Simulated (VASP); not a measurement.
# B2Ru (Pmmn) in VASP: notebook

The runs below take B2Ru through single point, relaxation of cell and atoms, with PBEsol.

All numbers are computed with VASP 6.6.1; they aren't measurements. Logs are shortened: lines on timing, memory, paths and dates and some standing lists are left out, and cuts for length are marked.

## Step 1: The cell of the first run

The structure is orthorhombic, space group Pmmn (No. 59). The conventional cell has a = 2.852 Å, b = 4.623 Å, c = 4.023 Å, α = 90.00°, β = 90.00°, γ = 90.00°. B (site symmetry m) has 3 B at 1.82 to 1.87 Å and 4 Ru at 2.16 to 2.26 Å within 2.4 Å. Within 3.0 Å of Ru (site symmetry mm2) lie 8 B at 2.16 to 2.26 Å and 6 Ru at 2.85 to 2.98 Å.

## Step 2: Single point, PBEsol

Input file INCAR:

```
ALGO     = Normal         # electronic algorithm
EDIFF    = 1E-7           # SCF threshold, eV
ENCUT    = 520            # plane-wave cutoff, eV
GGA      = PS             # functional
ISIF     = 2              # what is computed and relaxed
ISMEAR   = 0              # smearing method
LASPH    = True           # aspherical terms in the spheres
LCHARG   = False          # write CHGCAR
LREAL    = False          # projectors in reciprocal space
LWAVE    = False          # write WAVECAR
NBANDS   = 29             # bands
NELM     = 100            # most SCF steps
PREC     = Accurate       # precision mode
SIGMA    = 0.1            # smearing width, eV
```

Input file KPOINTS:

```
k-points
0
Gamma
  12 8 10
```

Input file POSCAR:

```
B2Ru
1.0
    2.8524761147      0.0000000000      0.0000000000
    0.0000000000      4.6231162037      0.0000000000
    0.0000000000      0.0000000000      4.0227309730
B Ru
4 2
Direct
    0.0000000000      0.8036553070      0.3626287148
    0.0000000000      0.1963446930      0.3626287148
    0.5000000000      0.3036553070      0.6373712852
    0.5000000000      0.6963446930      0.6373712852
    0.0000000000      0.0000000000      0.8487973008
    0.5000000000      0.5000000000      0.1512026992
```

Potentials or basis: VASP PAW PBE potentials, release 64 (B, Ru_pv).

Command:

```sh
$ cat potpaw_PBE.64/B/POTCAR potpaw_PBE.64/Ru_pv/POTCAR > POTCAR
$ mpirun -np 1 vasp_std > vasp.out
```

OUTCAR:

```text
EDIFF = 1E-7
   ENCUT = 520
   GGA = PS
   ISIF = 2
   ISMEAR = 0
   LASPH = True
   LREAL = False
   NELM = 100
   PREC = Accurate

 ion  position               nearest neighbor table
   1  0.000  0.804  0.363-   2 1.82   4 1.87   4 1.87   5 2.16   6 2.17   6 2.17   5 2.26
   2  0.000  0.196  0.363-   1 1.82   3 1.87   3 1.87   5 2.16   6 2.17   6 2.17   5 2.26
   3  0.500  0.304  0.637-   4 1.82   2 1.87   2 1.87   6 2.16   5 2.17   5 2.17   6 2.26
   4  0.500  0.696  0.637-   3 1.82   1 1.87   1 1.87   6 2.16   5 2.17   5 2.17   6 2.26
   5  0.000  0.000  0.849-   1 2.16   2 2.16   3 2.17   4 2.17   3 2.17   4 2.17   1 2.26   2 2.26
                             6 2.98   6 2.98   6 2.98   6 2.98
   6  0.500  0.500  0.151-   3 2.16   4 2.16   1 2.17   2 2.17   1 2.17   2 2.17   3 2.26   4 2.26
                             5 2.98   5 2.98   5 2.98   5 2.98

  LATTYP: Found a simple orthorhombic cell.
 ALAT       =     2.8524761147
 B/A-ratio  =     1.4102593015
 C/A-ratio  =     1.6207379195

  Lattice vectors:

 A1 = (  -2.8524761147,   0.0000000000,   0.0000000000)
 A2 = (   0.0000000000,   0.0000000000,   4.0227309730)
 A3 = (   0.0000000000,   4.6231162037,   0.0000000000)

Analysis of symmetry for initial positions (statically):
=====================================================================
 Subroutine PRICEL returns:
 Original cell was already a primitive cell.

 Routine SETGRP: Setting up the symmetry group for a
 simple orthorhombic supercell.

 Subroutine GETGRP returns: Found  8 space group operations
 (whereof  4 operations were pure point group operations)
 out of a pool of  8 trial point group operations.

The static configuration has the point symmetry C_2v.
 The point group associated with its full space group is D_2h.

Analysis of symmetry for dynamics (positions and initial velocities):
=====================================================================
 Subroutine PRICEL returns:
 Original cell was already a primitive cell.

 Routine SETGRP: Setting up the symmetry group for a
 simple orthorhombic supercell.

 Subroutine GETGRP returns: Found  8 space group operations
 (whereof  4 operations were pure point group operations)
 out of a pool of  8 trial point group operations.

The dynamic configuration has the point symmetry C_2v.
 The point group associated with its full space group is D_2h.

 Subroutine INISYM returns: Found  8 space group operations
 (whereof  4 operations are pure point group operations),
 and found     1 'primitive' translations

----------------------------------------------------------------------------------------

                                     Primitive cell

  volume of cell :      53.0491

  direct lattice vectors                    reciprocal lattice vectors
     2.852476115  0.000000000  0.000000000     0.350572611  0.000000000  0.000000000
     0.000000000  4.623116204  0.000000000     0.000000000  0.216304319  0.000000000
     0.000000000  0.000000000  4.022730973     0.000000000  0.000000000  0.248587342

  length of vectors
     2.852476115  4.623116204  4.022730973     0.350572611  0.216304319  0.248587342

  position of ions in fractional coordinates (direct lattice)
     0.000000000  0.803655307  0.362628715
     0.000000000  0.196344693  0.362628715
     0.500000000  0.303655307  0.637371285
     0.500000000  0.696344693  0.637371285
     0.000000000  0.000000000  0.848797301
     0.500000000  0.500000000  0.151202699

  ion indices of the primitive-cell ions
   primitive index   ion index
                 1           1
                 2           2
                 3           3
                 4           4
                 5           5
                 6           6

----------------------------------------------------------------------------------------

 KPOINTS: k-points

Automatic generation of k-mesh.
 Grid dimensions read from file:
 generate k-points for:   12    8   10

 Generating k-lattice:

  Cartesian coordinates                     Fractional coordinates (reciprocal lattice)
     0.029214384  0.000000000  0.000000000     0.083333333  0.000000000  0.000000000
     0.000000000  0.027038040  0.000000000     0.000000000  0.125000000  0.000000000
     0.000000000  0.000000000  0.024858734     0.000000000  0.000000000  0.100000000

  Length of vectors
     0.029214384  0.027038040  0.024858734

  Shift w.r.t. Gamma in fractional coordinates (k-lattice)
     0.000000000  0.000000000  0.000000000

 Subroutine IBZKPT returns following result:
 ===========================================

 Found    210 irreducible k-points:

 Following reciprocal coordinates:
            Coordinates               Weight
  0.000000  0.000000  0.000000      1.000000
  0.083333  0.000000  0.000000      2.000000
  0.166667  0.000000  0.000000      2.000000
  0.250000  0.000000  0.000000      2.000000
  0.333333  0.000000  0.000000      2.000000
  0.416667  0.000000  0.000000      2.000000
[... 16 lines left out ...]
  0.083333  0.375000  0.000000      4.000000
  0.166667  0.375000  0.000000      4.000000
 [... further k-points ...]
   k-points           NKPTS =    210   k-points in BZ     NKDIM =    210   number of bands    NBANDS=     29
   number of dos      NEDOS =    301   number of ions     NIONS =      6
   total plane-waves  NPLWV =  25920
   dimension x,y,z NGX =    24 NGY =   36 NGZ =   30
   dimension x,y,z NGXF=    48 NGYF=   72 NGZF=   60
   ions per type =               4   2
   NGX,Y,Z   is equivalent  to a cutoff of  13.99, 12.95, 12.40 a.u.
   NGXF,Y,Z  is equivalent  to a cutoff of  27.98, 25.89, 24.80 a.u.
 SYSTEM =  unknown system
   PREC   = accura    normal or accurate (medium, high low for compatibility)
   ISTART =      0    job   : 0-new  1-cont  2-samecut
   ICHARG =      2    charge: 1-file 2-atom 10-const
   ISPIN  =      1    spin polarized calculation?
   LNONCOLLINEAR =      F non collinear calculations
   LSORBIT =      F    spin-orbit coupling
   LASPH  =      T    aspherical Exc in radial PAW
   ENCUT  =  520.0 eV  38.22 Ry    6.18 a.u.   5.30  8.60  7.48*2*pi/ulx,y,z
   NELM   =    100;   NELMIN=  2; NELMDL= -5     # of ELM steps
   EDIFF  = 0.1E-06   stopping-criterion for ELM
   LREAL  =      F    real-space projection
   EDIFFG = 0.1E-05   stopping-criterion for IOM
   NSW    =      0    number of steps for IOM
   IBRION =     -1    ionic relax: 0-MD 1-quasi-New 2-CG
   NFREE  =      0    steps in history (QN), initial steepest desc. (CG)
   ISIF   =      2    stress and relaxation
   ISYM   =      2    0-nonsym 1-usesym 2-fastsym
   POTIM  = 0.5000    time-step for ionic-motion
   TEBEG  =    0.0;   TEEND  =   0.0 temperature during run
   PSTRESS=    0.0 pullay stress
   NELECT =      40.0000    total number of electrons
   NUPDOWN=      -1.0000    fix difference up-down
   EMIN   =  10.00;   EMAX   =-10.00  energy-range for DOS
   EFERMI =   0.00;   METHOD = LEGACY
   ISMEAR =     0;   SIGMA  =   0.10  broadening in eV -4-tet -1-fermi 0-gaus
   EFERMI_NEDOS =   21; number of points for ismear=-14 and -15
   IALGO  =     38    algorithm
   IMIX   =      4    mixing-type and parameters
     AMIX     =   0.40;   BMIX     =  1.00
     AMIX_MAG =   1.60;   BMIX_MAG =  1.00
  volume/ion in A,a.u.               =       8.84        59.67
  Fermi-wavevector in a.u.,A,eV,Ry     =   1.490055  2.815795 30.208514  2.220263
  Thomas-Fermi vector in A             =   2.602885
   LORBIT       =      0    0 simple, 1 ext, 2 COOP (PROOUT), +10 PAW based schemes
   GGA     = PS    functional components
   LHFCALC =     F    Hartree Fock is set to
   AEXX    =    0.0000 exact exchange contribution
   IVDW    =     0    specifies the selected vdW correction
   LEPSILON=     F    determine dielectric tensor
   LRPA    =     F    only Hartree local field effects (RPA)
 non-spin polarized calculation
 Gauss-broadening in eV      SIGMA  =   0.10
  energy-cutoff  :      520.00
  volume of cell :       53.05
 maximum number of plane-waves:      1452
 NGX is ok and might be reduce to    24
   NGX = 11   NGY = 17   NGZ = 15

 number of electron      40.0000007 magnetization

 Free energy of the ion-electron system (eV)
  ---------------------------------------------------
  ext. energy  EPLUGINS =         0.00000000
  ---------------------------------------------------
  free energy    TOTEN  =       -50.41889002 eV

  energy without entropy =      -50.41165335  energy(sigma->0) =      -50.41527169

 E-fermi :  10.7020     XC(G=0): -13.3241

 val. band max:       10.6998928091   @ k =   0.3333   0.1250   0.3000
 cond. band min:      10.7029564118   @ k =   0.1667   0.1250   0.5000
 fundamental gap:      0.0030636028
 Fermi energy:        10.7020447197

 k-point     1 :       0.0000    0.0000    0.0000
  band No.  band energies     occupation
      1     -33.1424      2.00000
      2     -33.1011      2.00000
      3     -32.9222      2.00000
      4     -32.6749      2.00000
      5     -32.6161      2.00000
      6     -32.5474      2.00000
[... 21 lines left out ...]
     28      17.8304      0.00000
     29      18.3608      0.00000

 k-point     2 :       0.0833    0.0000    0.0000
  band No.  band energies     occupation
      1     -33.1396      2.00000
      2     -33.1000      2.00000
      3     -32.9156      2.00000
      4     -32.6766      2.00000
      5     -32.6368      2.00000
      6     -32.5709      2.00000
[... 21 lines left out ...]
     28      18.1212      0.00000
     29      18.6586      0.00000

 k-point     3 :       0.1667    0.0000    0.0000
  band No.  band energies     occupation
      1     -33.1319      2.00000
      2     -33.0971      2.00000
      3     -32.8965      2.00000
      4     -32.6928      2.00000
      5     -32.6820      2.00000
      6     -32.6350      2.00000
[... 21 lines left out ...]
     28      18.6424      0.00000
     29      18.7487      0.00000

 k-point     4 :       0.2500    0.0000    0.0000
  band No.  band energies     occupation
      1     -33.1213      2.00000
      2     -33.0943      2.00000
      3     -32.8676      2.00000
      4     -32.7673      2.00000
      5     -32.7220      2.00000
      6     -32.6922      2.00000
[... 21 lines left out ...]
     28      18.3655      0.00000
     29      19.3842      0.00000

 k-point     5 :       0.3333    0.0000    0.0000
  band No.  band energies     occupation
      1     -33.1107      2.00000
      2     -33.0933      2.00000
      3     -32.8386      2.00000
      4     -32.8326      2.00000
      5     -32.8085      2.00000
      6     -32.7085      2.00000
[... 21 lines left out ...]
     28      18.0532      0.00000
     29      18.9959      0.00000
[... 510 lines left out ...]
     28      17.9781      0.00000
     29      19.0598      0.00000

 k-point    22 :       0.0000    0.3750    0.0000
  band No.  band energies     occupation
      1     -33.1397      2.00000
      2     -33.1277      2.00000
      3     -32.8331      2.00000
      4     -32.7423      2.00000
      5     -32.5949      2.00000
      6     -32.5686      2.00000
[... 21 lines left out ...]
     28      18.5801      0.00000
     29      18.7600      0.00000

 k-point    23 :       0.0833    0.3750    0.0000
  band No.  band energies     occupation
      1     -33.1366      2.00000
      2     -33.1247      2.00000
      3     -32.8323      2.00000
      4     -32.7448      2.00000
      5     -32.6145      2.00000
      6     -32.5885      2.00000
[... 21 lines left out ...]
     28      18.7955      0.00000
     29      18.9508      0.00000

 k-point    24 :       0.1667    0.3750    0.0000
  band No.  band energies     occupation
      1     -33.1281      2.00000
      2     -33.1168      2.00000
      3     -32.8328      2.00000
      4     -32.7573      2.00000
      5     -32.6643      2.00000
      6     -32.6376      2.00000
[... 21 lines left out ...]
     28      18.9790      0.00000
     29      19.1987      0.00000

 [... further k-points ...]

------------------------ aborting loop because EDIFF is reached ----------------------------------------

  FORCE on cell =-STRESS in cart. coord.  units (eV):
  Direction    XX          YY          ZZ          XY          YZ          ZX
  --------------------------------------------------------------------------------------
  -------------------------------------------------------------------------------------
  Total        0.0565645      0.0708565      0.0666019      0.0000000      0.0000000      0.0000000
  in kB        1.7083489      2.1399921      2.0114971      0.0000000      0.0000000      0.0000000
  external PRESSURE =       1.9532794 kB  Pullay stress =       0.0000000 kB

 VOLUME and BASIS-vectors are now :
 -----------------------------------------------------------------------------
  energy-cutoff  :      520.00
  volume of cell :       53.05
      direct lattice vectors                 reciprocal lattice vectors
     2.852476115  0.000000000  0.000000000     0.350572611  0.000000000  0.000000000
     0.000000000  4.623116204  0.000000000     0.000000000  0.216304319  0.000000000
     0.000000000  0.000000000  4.022730973     0.000000000  0.000000000  0.248587342

 POSITION                                       TOTAL-FORCE (eV/Angst)
 -----------------------------------------------------------------------------------
      0.00000      3.71539      1.45876        -0.000000      0.002645     -0.011463
      0.00000      0.90772      1.45876         0.000000     -0.002645     -0.011463
      1.42624      1.40383      2.56397         0.000000      0.002645      0.011463
      1.42624      3.21928      2.56397         0.000000     -0.002645      0.011463
      0.00000      0.00000      3.41448         0.000000      0.000000      0.020530
      1.42624      2.31156      0.60825         0.000000      0.000000     -0.020530
 -----------------------------------------------------------------------------------
    total drift:                                0.000000     -0.000000     -0.000000

  FREE ENERGIE OF THE ION-ELECTRON SYSTEM (eV)
  ---------------------------------------------------
  free  energy   TOTEN  =       -50.4188900205 eV

  energy  without entropy=      -50.4116533508  energy(sigma->0) =      -50.41527169
```

It took 5.2 min on 1 thread of Intel Xeon Platinum 8259CL at 2.50GHz (Skylake/Cascade Lake), shared host; peak memory 0.36 GiB.

Results:

```
Free energy            : -50.4189 eV
Pressure               : 0.2 GPa
Largest force          : 0.021 eV/Å
Band gap on the k mesh : zero (bands 20 and 21 overlap by 1.41 eV)
```

Forces in eV/Å, atoms in the order of the input:
```
B    0.000  0.003 -0.011
B    0.000 -0.003 -0.011
B    0.000  0.003  0.011
B    0.000 -0.003  0.011
Ru   0.000  0.000  0.021
Ru   0.000  0.000 -0.021
```

Caveat: the PAW data sets were made with another functional, which shifts forces and pressure a little.

## Step 3: Relaxation of cell and atoms, PBEsol

This run uses another cell than the first one, of 9.04 Å³/atom.

Input file INCAR:

```
PREC = Accurate ; ENCUT = 600
EDIFF = 1E-7 ; ISMEAR = 0
SIGMA = 0.1 ; LREAL = F
LASPH = T ; NELM = 100
ALGO = Normal ; ISIF = 3
LWAVE = F ; LCHARG = F
GGA = PS ; IBRION = 2
NSW = 70 ; EDIFFG = -0.005
```

Input file KPOINTS:

```
regular mesh
0
Gamma
  12 8 10
```

Input file POSCAR:

```
B2Ru
1.0
    2.8769939802      0.0000000000      0.0000000000
    0.0000000000      4.6521006629      0.0000000000
    0.0000000000      0.0000000000      4.0511848028
B Ru
4 2
Direct
    0.0000000000      0.8042222054      0.3636545392
    0.0000000000      0.1957777946      0.3636545392
    0.5000000000      0.3042222054      0.6363454608
    0.5000000000      0.6957777946      0.6363454608
    0.0000000000      0.0000000000      0.8481050299
    0.5000000000      0.5000000000      0.1518949701
```

Potentials or basis: VASP PAW PBE potentials, release 64 (B, Ru_pv).

Command:

```sh
$ cat potpaw_PBE.64/B/POTCAR potpaw_PBE.64/Ru_pv/POTCAR > POTCAR
$ mpirun -np 1 vasp_std > vasp.out
```

Wall time 27 min (1 thread of Intel Xeon Platinum 8259CL at 2.50GHz (Skylake/Cascade Lake), shared host); peak memory 0.41 GiB.

The run converged. Its results:

| Property | Result |
| --- | --- |
| Free energy | -50.4235 eV |
| Relaxed volume | 8.85 Å³/atom |
| Relaxed cell | a = 2.853 Å, b = 4.624 Å, c = 4.023 Å, α = 90.00°, β = 90.00°, γ = 90.00° |
| Space group after relaxing (to 0.1 Å) | Pmmn (No. 59) |
| Energy gained by relaxing | 4.0 meV/atom |
| Ionic steps | 10 |
| Pressure after relaxing | 0.0 GPa |
| Largest force after relaxing | 0.003 eV/Å |
| Band gap on the k mesh | zero (bands 20 and 21 overlap by 1.41 eV) |

Forces in eV/Å, atoms in the order of the input:
```
B    0.000  0.002 -0.003
B    0.000 -0.002 -0.003
B    0.000  0.002  0.003
B    0.000 -0.002  0.003
Ru   0.000  0.000  0.001
Ru   0.000  0.000 -0.001
```

Step by step:
| step | energy change (eV) | largest force (eV/Å) | pressure (GPa) | volume (Å³) |
| --- | --- | --- | --- | --- |
| 1 | 0.0000 | 0.1106 | -6.36 | 54.22 |
| 2 | 0.0351 | 0.5108 | 11.19 | 51.46 |
| 3 | -0.0227 | 0.1577 | -0.03 | 53.13 |
| 4 | -0.0227 | 0.1620 | 0.11 | 53.11 |
| 5 | -0.0238 | 0.0882 | 0.16 | 53.02 |
| 6 | -0.0242 | 0.0119 | 0.13 | 53.05 |
| 7 | -0.0242 | 0.0075 | -0.11 | 53.09 |
| 8 | -0.0242 | 0.0074 | -0.09 | 53.09 |
| 9 | -0.0242 | 0.0052 | 0.05 | 53.07 |
| 10 | -0.0242 | 0.0032 | 0.01 | 53.08 |

Final structure:
```xyz
6
Lattice="2.8530 0.0000 0.0000 0.0000 4.6244 0.0000 0.0000 0.0000 4.0228" Properties=species:S:1:pos:R:3 pbc="T T T"
B     0.0000    3.7165    1.4584
B     0.0000    0.9080    1.4584
B     1.4265    1.4042    2.5644
B     1.4265    3.2202    2.5644
Ru    0.0000    0.0000    3.4149
Ru    1.4265    2.3122    0.6079
```

Levels at points of the mesh, in eV from the Fermi level:
```
           k point  band 16  band 17  band 18  band 19  band 20  band 21  band 22  band 23  band 24
(0.00, 0.00, 0.00)    -3.30    -3.06    -2.17    -1.81    -1.18     0.02     1.86     4.10     4.22
(0.50, 0.00, 0.00)    -5.01    -2.28    -2.28     0.59     0.59     1.73     1.73     1.77     1.77
(0.00, 0.50, 0.00)    -3.48    -2.95    -2.95    -2.27    -2.27     2.33     2.33     2.59     2.59
(0.50, 0.50, 0.00)    -3.82    -3.81    -3.81    -0.29    -0.29     1.51     1.51     3.48     3.48
(0.00, 0.00, 0.50)    -3.05    -2.63    -2.51    -1.90    -1.86    -0.52     0.80     2.91     4.11
(0.50, 0.00, 0.50)    -4.47    -3.04    -3.04    -0.19    -0.19    -0.19    -0.19     1.12     1.12
(0.00, 0.50, 0.50)    -4.21    -2.71    -2.71    -1.40    -1.40     0.40     0.40     2.73     2.73
(0.50, 0.50, 0.50)    -3.42    -3.17    -3.17    -2.54    -2.54     0.95     0.95     1.08     1.08
```

Caveat: the PAW data sets were made with another functional, which shifts forces and pressure a little.
